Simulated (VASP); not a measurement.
# Mo2N (R-3m) in VASP: notebook

Mo2N is run at these levels: PBEsol; tasks: single point.

All numbers are computed with VASP 6.6.1; they aren't measurements. Logs are shortened: lines on timing, memory, paths and dates and some standing lists are left out, and cuts for length are marked.

## 1. The cell of the first run

Symmetry: R-3m, No. 166, trigonal system. The conventional cell has a = 2.882 Å, b = 2.882 Å, c = 15.006 Å, α = 90.00°, β = 90.00°, γ = 120.00°. Within 2.9 Å of Mo (site symmetry 3m) lie 3 N at 2.15 Å and 9 Mo at 2.83 to 2.88 Å. N (site symmetry -3m) has 6 Mo at 2.15 Å and 6 N at 2.88 Å within 2.9 Å.

## 2. Single point, PBEsol

INCAR

```
SYSTEM = Mo2N
ALGO     = Normal         ! electronic algorithm
EDIFF    = 1E-6           ! SCF threshold, eV
ENCUT    = 520            ! plane-wave cutoff, eV
GGA      = PS             ! functional
ISIF     = 2              ! what is computed and relaxed
ISMEAR   = 1              ! smearing method
LASPH    = .TRUE.         ! aspherical terms in the spheres
LCHARG   = .FALSE.        ! write CHGCAR
LREAL    = .FALSE.        ! projectors in reciprocal space
LWAVE    = .FALSE.        ! write WAVECAR
NBANDS   = 24             ! bands
NELM     = 80             ! most SCF steps
PREC     = Accurate       ! precision mode
SIGMA    = 0.05           ! smearing width, eV
```

KPOINTS

```
k-points
0
G
  18 18 18
  0 0 0
```

POSCAR

```
Mo2N
1.0
    1.4407811828      0.8318354038      5.0020960731
   -1.4407811828      0.8318354038      5.0020960731
    0.0000000000     -1.6636708075      5.0020960731
Mo N
2 1
Direct
    0.2428914800      0.2428914800      0.2428914800
    0.7571085200      0.7571085200      0.7571085200
    0.0000000000      0.0000000000      0.0000000000
```

Potentials or basis: VASP PAW PBE potentials, release 64 (Mo_sv, N).

The run is started by

```console
$ cat potpaw_PBE.64/Mo_sv/POTCAR potpaw_PBE.64/N/POTCAR > POTCAR
$ mpirun -np 1 vasp_std > vasp.out
```

OUTCAR:

```text
SYSTEM = Mo2N
   EDIFF = 1E-6
   ENCUT = 520
   GGA = PS
   ISIF = 2
   ISMEAR = 1
   LASPH = .TRUE.
   LREAL = .FALSE.
   NELM = 80
   PREC = Accurate

 ion  position               nearest neighbor table
   1  0.243  0.243  0.243-   3 2.15   3 2.15   3 2.15   2 2.83   2 2.83   2 2.83   2 3.18   2 3.18
                             2 3.18
   2  0.757  0.757  0.757-   3 2.15   3 2.15   3 2.15   1 2.83   1 2.83   1 2.83   1 3.18   1 3.18
                             1 3.18
   3  0.000  0.000  0.000-   2 2.15   2 2.15   1 2.15   1 2.15   2 2.15   1 2.15

  LATTYP: Found a trigonal (rhomboedric) cell.
 ALAT       =     5.2715050678
 COS(alpha) =     0.8505978682

  Lattice vectors:

 A1 = (   1.4407811828,   0.8318354038,   5.0020960731)
 A2 = (  -1.4407811828,   0.8318354038,   5.0020960731)
 A3 = (   0.0000000000,  -1.6636708075,   5.0020960731)

Analysis of symmetry for initial positions (statically):
=====================================================================
 Subroutine PRICEL returns:
 Original cell was already a primitive cell.

 Routine SETGRP: Setting up the symmetry group for a
 trigonal (rhombohedral) supercell.

 Subroutine GETGRP returns: Found 12 space group operations
 (whereof 12 operations were pure point group operations)
 out of a pool of 12 trial point group operations.

The static configuration has the point symmetry D_3d.

Analysis of symmetry for dynamics (positions and initial velocities):
=====================================================================
 Subroutine PRICEL returns:
 Original cell was already a primitive cell.

 Routine SETGRP: Setting up the symmetry group for a
 trigonal (rhombohedral) supercell.

 Subroutine GETGRP returns: Found 12 space group operations
 (whereof 12 operations were pure point group operations)
 out of a pool of 12 trial point group operations.

The dynamic configuration has the point symmetry D_3d.

 Subroutine INISYM returns: Found 12 space group operations
 (whereof 12 operations are pure point group operations),
 and found     1 'primitive' translations

----------------------------------------------------------------------------------------

                                     Primitive cell

  volume of cell :      35.9699

  direct lattice vectors                    reciprocal lattice vectors
     1.440781183  0.831835404  5.002096073     0.347033960  0.200360150  0.066638731
    -1.440781183  0.831835404  5.002096073    -0.347033960  0.200360150  0.066638731
[... 87 lines left out ...]
   EDIFF  = 0.1E-05   stopping-criterion for ELM
   LREAL  =      F    real-space projection
   EDIFFG = 0.1E-04   stopping-criterion for IOM
   NSW    =      0    number of steps for IOM
   IBRION =     -1    ionic relax: 0-MD 1-quasi-New 2-CG
   NFREE  =      0    steps in history (QN), initial steepest desc. (CG)
   ISIF   =      2    stress and relaxation
   ISYM   =      2    0-nonsym 1-usesym 2-fastsym
   POTIM  = 0.5000    time-step for ionic-motion
   TEBEG  =    0.0;   TEEND  =   0.0 temperature during run
   PSTRESS=    0.0 pullay stress
   NELECT =      33.0000    total number of electrons
   NUPDOWN=      -1.0000    fix difference up-down
   EMIN   =  10.00;   EMAX   =-10.00  energy-range for DOS
   EFERMI =   0.00;   METHOD = LEGACY
   ISMEAR =     1;   SIGMA  =   0.05  broadening in eV -4-tet -1-fermi 0-gaus
   EFERMI_NEDOS =   21; number of points for ismear=-14 and -15
   IALGO  =     38    algorithm
   IMIX   =      4    mixing-type and parameters
     AMIX     =   0.40;   BMIX     =  1.00
     AMIX_MAG =   1.60;   BMIX_MAG =  1.00
  volume/ion in A,a.u.               =      11.99        80.91
  Fermi-wavevector in a.u.,A,eV,Ry     =   1.590743  3.006068 34.429025  2.530462
  Thomas-Fermi vector in A             =   2.689390
   LORBIT       =      0    0 simple, 1 ext, 2 COOP (PROOUT), +10 PAW based schemes
   GGA     = PS    functional components
   LHFCALC =     F    Hartree Fock is set to
   AEXX    =    0.0000 exact exchange contribution
   IVDW    =     0    specifies the selected vdW correction
   LEPSILON=     F    determine dielectric tensor
   LRPA    =     F    only Hartree local field effects (RPA)
 non-spin polarized calculation
 Methfessel and Paxton  Order N= 1 SIGMA  =   0.05
  energy-cutoff  :      520.00
  volume of cell :       35.97
 maximum number of plane-waves:       994
   NGX = 19   NGY = 19   NGZ = 19

 number of electron      33.0000000 magnetization

 Free energy of the ion-electron system (eV)
  ---------------------------------------------------
  ext. energy  EPLUGINS =         0.00000000
  ---------------------------------------------------
  free energy    TOTEN  =       -33.25704099 eV

  energy without entropy =      -33.25706732  energy(sigma->0) =      -33.25704977

 E-fermi :  12.5941     XC(G=0): -13.7277

 val. band max:       12.5938646814   @ k =   0.1667   0.1667   0.1667
 cond. band min:      12.5953481590   @ k =  -0.4444  -0.4444   0.3333
 fundamental gap:      0.0014834777
 Fermi energy:        12.5940506533

 k-point     1 :       0.0000    0.0000    0.0000
  band No.  band energies     occupation
      1     -48.7709      2.00000
      2     -48.6283      2.00000
      3     -23.3906      2.00000
      4     -22.4275      2.00000
      5     -22.4123      2.00000
      6     -22.4123      2.00000
[... 637 lines left out ...]
     23      17.2228      0.00000
     24      22.6106      0.00000

 [... further k-points ...]

------------------------ aborting loop because EDIFF is reached ----------------------------------------

  FORCE on cell =-STRESS in cart. coord.  units (eV):
  Direction    XX          YY          ZZ          XY          YZ          ZX
  --------------------------------------------------------------------------------------
  -------------------------------------------------------------------------------------
  Total       -1.1557957     -1.1557957     -2.0458098      0.0000000     -0.0000000      0.0000000
  in kB      -51.4817099    -51.4817099    -91.1249141      0.0000000     -0.0000000      0.0000000
  external PRESSURE =     -64.6961113 kB  Pullay stress =       0.0000000 kB

 VOLUME and BASIS-vectors are now :
 -----------------------------------------------------------------------------
  energy-cutoff  :      520.00
  volume of cell :       35.97
      direct lattice vectors                 reciprocal lattice vectors
     1.440781183  0.831835404  5.002096073     0.347033960  0.200360150  0.066638731
    -1.440781183  0.831835404  5.002096073    -0.347033960  0.200360150  0.066638731
     0.000000000 -1.663670807  5.002096073     0.000000000 -0.400720301  0.066638731

 POSITION                                       TOTAL-FORCE (eV/Angst)
 -----------------------------------------------------------------------------------
      0.00000      0.00000      3.64490        -0.000000      0.000000      0.245784
      0.00000      0.00000     11.36139        -0.000000     -0.000000     -0.245784
      0.00000      0.00000      0.00000         0.000000      0.000000      0.000000
 -----------------------------------------------------------------------------------
    total drift:                                0.000000     -0.000000      0.000000

  FREE ENERGIE OF THE ION-ELECTRON SYSTEM (eV)
  ---------------------------------------------------
  free  energy   TOTEN  =       -33.2570409899 eV

  energy  without entropy=      -33.2570673182  energy(sigma->0) =      -33.25704977
```

OSZICAR:

```text
N       E                     dE             d eps       ncg     rms          rms(c)
DAV:   1     0.328876794209E+03    0.32888E+03   -0.19987E+04 27856   0.143E+03
DAV:   2    -0.276018540505E+02   -0.35648E+03   -0.34242E+03 34104   0.447E+02
DAV:   3    -0.366141427305E+02   -0.90123E+01   -0.88990E+01 31112   0.748E+01
DAV:   4    -0.366653160315E+02   -0.51173E-01   -0.51132E-01 30832   0.595E+00
DAV:   5    -0.366656691189E+02   -0.35309E-03   -0.35308E-03 31536   0.462E-01    0.329E+01
DAV:   6    -0.337254058487E+02    0.29403E+01   -0.97489E+00 32840   0.263E+01    0.833E+00
DAV:   7    -0.333429443105E+02    0.38246E+00   -0.13214E+00 32288   0.103E+01    0.623E+00
DAV:   8    -0.332610995824E+02    0.81845E-01   -0.25333E-01 31312   0.439E+00    0.109E+00
DAV:   9    -0.332574247979E+02    0.36748E-02   -0.12386E-02 31352   0.102E+00    0.300E-01
DAV:  10    -0.332570408687E+02    0.38393E-03   -0.15171E-03 33944   0.403E-01    0.541E-02
DAV:  11    -0.332570387467E+02    0.21220E-05   -0.56828E-05 32200   0.888E-02    0.187E-02
DAV:  12    -0.332570413045E+02   -0.25578E-05   -0.48163E-06 32584   0.213E-02    0.699E-03
DAV:  13    -0.332570409899E+02    0.31464E-06   -0.75051E-07 15720   0.902E-03
   1 F= -.33257041E+02 E0= -.33257050E+02  d E =0.263283E-04
```

Run time: 6.8 min. Hardware: 1 thread of Intel Xeon 6975P-C (Granite Rapids), shared host; peak memory 0.57 GiB.

What came out:

```yaml
Free_energy: -33.2570 eV
Pressure: -6.5 GPa
Largest_force: 0.246 eV/Å
Band_gap_on_the_k_mesh: zero (an odd number of electrons rules out a gap without spin polarisation)
```

Forces in eV/Å, atoms in the order of the input:
```
Mo   0.000  0.000  0.246
Mo   0.000  0.000 -0.246
N    0.000  0.000  0.000
```

Caveat: the cell stands under tension; the PAW data sets were made with another functional, which shifts forces and pressure a little.

## 3. Single point, PBEsol

INCAR

```
PREC = Accurate
ENCUT = 520
EDIFF = 1E-6
ISMEAR = 1
SIGMA = 0.1
LREAL = False
LASPH = True
NELM = 60
ALGO = Normal
ISIF = 2
LWAVE = False
LCHARG = False
GGA = PS
NBANDS = 24
```

KPOINTS

```
regular mesh
0
Gamma
  18 18 18
```

POSCAR is that of step 2.

Potentials or basis: VASP PAW PBE potentials, release 64 (Mo_sv, N).

The run is started by

```console
$ cat potpaw_PBE.64/Mo_sv/POTCAR potpaw_PBE.64/N/POTCAR > POTCAR
$ mpirun -np 1 vasp_std > vasp.out
```

OUTCAR:

```text
PREC = Accurate
   ENCUT = 520
   EDIFF = 1E-6
   ISMEAR = 1
   LREAL = False
   LASPH = True
   NELM = 60
   ISIF = 2
   GGA = PS

 ion  position               nearest neighbor table
   1  0.243  0.243  0.243-   3 2.15   3 2.15   3 2.15   2 2.83   2 2.83   2 2.83   2 3.18   2 3.18
                             2 3.18
   2  0.757  0.757  0.757-   3 2.15   3 2.15   3 2.15   1 2.83   1 2.83   1 2.83   1 3.18   1 3.18
                             1 3.18
   3  0.000  0.000  0.000-   2 2.15   2 2.15   1 2.15   1 2.15   2 2.15   1 2.15

  LATTYP: Found a trigonal (rhomboedric) cell.
 ALAT       =     5.2715050678
 COS(alpha) =     0.8505978682

  Lattice vectors:

 A1 = (   1.4407811828,   0.8318354038,   5.0020960731)
 A2 = (  -1.4407811828,   0.8318354038,   5.0020960731)
 A3 = (   0.0000000000,  -1.6636708075,   5.0020960731)

Analysis of symmetry for initial positions (statically):
=====================================================================
 Subroutine PRICEL returns:
 Original cell was already a primitive cell.

 Routine SETGRP: Setting up the symmetry group for a
 trigonal (rhombohedral) supercell.

 Subroutine GETGRP returns: Found 12 space group operations
 (whereof 12 operations were pure point group operations)
 out of a pool of 12 trial point group operations.

The static configuration has the point symmetry D_3d.

Analysis of symmetry for dynamics (positions and initial velocities):
=====================================================================
 Subroutine PRICEL returns:
 Original cell was already a primitive cell.

 Routine SETGRP: Setting up the symmetry group for a
 trigonal (rhombohedral) supercell.

 Subroutine GETGRP returns: Found 12 space group operations
 (whereof 12 operations were pure point group operations)
 out of a pool of 12 trial point group operations.
[... 117 lines left out ...]
   EFERMI =   0.00;   METHOD = LEGACY
   ISMEAR =     1;   SIGMA  =   0.10  broadening in eV -4-tet -1-fermi 0-gaus
   EFERMI_NEDOS =   21; number of points for ismear=-14 and -15
   IALGO  =     38    algorithm
   IMIX   =      4    mixing-type and parameters
     AMIX     =   0.40;   BMIX     =  1.00
     AMIX_MAG =   1.60;   BMIX_MAG =  1.00
  volume/ion in A,a.u.               =      11.99        80.91
  Fermi-wavevector in a.u.,A,eV,Ry     =   1.590743  3.006068 34.429025  2.530462
  Thomas-Fermi vector in A             =   2.689390
   LORBIT       =      0    0 simple, 1 ext, 2 COOP (PROOUT), +10 PAW based schemes
   GGA     = PS    functional components
   LHFCALC =     F    Hartree Fock is set to
   AEXX    =    0.0000 exact exchange contribution
   IVDW    =     0    specifies the selected vdW correction
   LEPSILON=     F    determine dielectric tensor
   LRPA    =     F    only Hartree local field effects (RPA)
 non-spin polarized calculation
 Methfessel and Paxton  Order N= 1 SIGMA  =   0.10
  energy-cutoff  :      520.00
  volume of cell :       35.97
 maximum number of plane-waves:       994
   NGX = 19   NGY = 19   NGZ = 19

 number of electron      33.0000000 magnetization

 Free energy of the ion-electron system (eV)
  ---------------------------------------------------
  ext. energy  EPLUGINS =         0.00000000
  ---------------------------------------------------
  free energy    TOTEN  =       -33.25703824 eV

  energy without entropy =      -33.25694259  energy(sigma->0) =      -33.25700636

 E-fermi :  12.5949     XC(G=0): -13.7278

 val. band max:       12.5937218728   @ k =   0.1667   0.1667   0.1667
 cond. band min:      12.5951673622   @ k =   0.5000   0.1667   0.1111
 fundamental gap:      0.0014454895
 Fermi energy:        12.5949313410

 k-point     1 :       0.0000    0.0000    0.0000
  band No.  band energies     occupation
      1     -48.7711      2.00000
      2     -48.6284      2.00000
      3     -23.3908      2.00000
      4     -22.4278      2.00000
      5     -22.4124      2.00000
      6     -22.4124      2.00000
[... 637 lines left out ...]
     23      17.2226      0.00000
     24      22.6105      0.00000

 [... further k-points ...]

------------------------ aborting loop because EDIFF is reached ----------------------------------------

  FORCE on cell =-STRESS in cart. coord.  units (eV):
  Direction    XX          YY          ZZ          XY          YZ          ZX
  --------------------------------------------------------------------------------------
  -------------------------------------------------------------------------------------
  Total       -1.1605378     -1.1605378     -2.0309696      0.0000000     -0.0000000      0.0000000
  in kB      -51.6929309    -51.6929309    -90.4638981      0.0000000     -0.0000000      0.0000000
  external PRESSURE =     -64.6165866 kB  Pullay stress =       0.0000000 kB

 VOLUME and BASIS-vectors are now :
 -----------------------------------------------------------------------------
  energy-cutoff  :      520.00
  volume of cell :       35.97
      direct lattice vectors                 reciprocal lattice vectors
     1.440781183  0.831835404  5.002096073     0.347033960  0.200360150  0.066638731
    -1.440781183  0.831835404  5.002096073    -0.347033960  0.200360150  0.066638731
     0.000000000 -1.663670807  5.002096073     0.000000000 -0.400720301  0.066638731

 POSITION                                       TOTAL-FORCE (eV/Angst)
 -----------------------------------------------------------------------------------
      0.00000      0.00000      3.64490         0.000000      0.000000      0.253019
      0.00000      0.00000     11.36139         0.000000     -0.000000     -0.253019
      0.00000      0.00000      0.00000         0.000000     -0.000000     -0.000000
 -----------------------------------------------------------------------------------
    total drift:                                0.000000     -0.000000      0.000000

  FREE ENERGIE OF THE ION-ELECTRON SYSTEM (eV)
  ---------------------------------------------------
  free  energy   TOTEN  =       -33.2570382390 eV

  energy  without entropy=      -33.2569425910  energy(sigma->0) =      -33.25700636
```

stdout:

```text
POSCAR found type information on POSCAR MoN
 POSCAR found :  2 types and       3 ions
 scaLAPACK will be used
 -----------------------------------------------------------------------------
|                                                                             |
|                                                                             |
|     You enforced a specific xc type in the INCAR file but a different       |
|     I HOPE YOU KNOW WHAT YOU ARE DOING!                                     |
|                                                                             |
 -----------------------------------------------------------------------------

 LDA part: xc-table for (Slater+PW92), standard interpolation
 POSCAR, INCAR and KPOINTS ok, starting setup
 FFT: planning ... GRIDC
 FFT: planning ... GRID_SOFT
 FFT: planning ... GRID
 WAVECAR not read
 entering main loop
```

It took 6.9 min on 1 thread of Intel Xeon 6975P-C (Granite Rapids), shared host; peak memory 0.57 GiB.

Results:

| Quantity | Value |
| --- | --- |
| Free energy | -33.2570 eV |
| Pressure | -6.5 GPa |
| Largest force | 0.253 eV/Å |
| Band gap on the k mesh | zero (an odd number of electrons rules out a gap without spin polarisation) |

Forces in eV/Å, atoms in the order of the input:
```
Mo   0.000  0.000  0.253
Mo   0.000  0.000 -0.253
N    0.000  0.000  0.000
```

Caveat: the cell stands under tension; the PAW data sets were made with another functional, which shifts forces and pressure a little.

## 4. Single point, PBEsol

INCAR

```
ALGO = Normal
EDIFF = 1E-6
ENCUT = 520
GGA = PS
ISIF = 2
ISMEAR = 1
LASPH = True
LCHARG = False
LREAL = False
LWAVE = False
NBANDS = 24
NELM = 60
PREC = Accurate
SIGMA = 0.01
```

KPOINTS

```
k-points
0
Gamma
  18 18 18
```

POSCAR is that of step 3.

The run is started by

```console
$ cat potpaw_PBE.64/Mo_sv/POTCAR potpaw_PBE.64/N/POTCAR > POTCAR
$ mpirun -np 1 vasp_std > vasp.out
```

It took 7.2 min on 1 thread of Intel Xeon 6975P-C (Granite Rapids), shared host; peak memory 0.57 GiB.

The run converged. Its results:

* Free energy: -33.2570 eV
* Pressure: -6.5 GPa
* Largest force: 0.244 eV/Å
* Band gap on the k mesh: zero (an odd number of electrons rules out a gap without spin polarisation)

Forces in eV/Å, atoms in the order of the input:
```
Mo   0.000  0.000  0.244
Mo   0.000  0.000 -0.244
N    0.000  0.000  0.000
```

Stress tensor (GPa, compression positive):
```
-5.14  0.00  0.00
 0.00 -5.14  0.00
 0.00  0.00 -9.11
```

Levels at points of the mesh, in eV from the Fermi level:
```csv
k point,band 13,band 14,band 15,band 16,band 17,band 18,band 19,band 20
"(0.00, 0.00, 0.00)",-4.05,-1.77,-1.45,-1.45,-0.42,0.49,0.49,0.98
"(0.50, 0.00, 0.00)",-4.21,-3.00,-1.26,-1.04,-0.40,2.72,2.94,3.02
"(0.50, 0.50, 0.00)",-4.86,-2.73,-0.88,0.20,1.62,2.12,2.95,3.30
"(0.50, 0.50, 0.50)",-4.12,-2.00,-1.44,-1.44,-0.36,-0.36,0.33,1.16
```

Caveat: the cell stands under tension; the PAW data sets were made with another functional, which shifts forces and pressure a little.

## 5. The runs side by side

| smearing | gap on the mesh (eV) | pressure (GPa) | largest force (eV/Å) |
| --- | --- | --- | --- |
| methfessel-paxton 0.05 eV | none | -6.5 | 0.25 |
| methfessel-paxton 0.1 eV | none | -6.5 | 0.25 |
| methfessel-paxton 0.01 eV | none | -6.5 | 0.24 |

Alike in all rows: task single point; level PBEsol; potentials or basis VASP PAW PBE potentials, release 64 (Mo_sv, N); no spin polarisation; cell as given; k mesh 18 × 18 × 18; cutoff (eV) 520.

Caveats: the cell stands under tension; the PAW data sets were made with another functional, which shifts forces and pressure a little.

Total energies depend on the potentials used, so only differences within one code and one set of settings carry meaning.
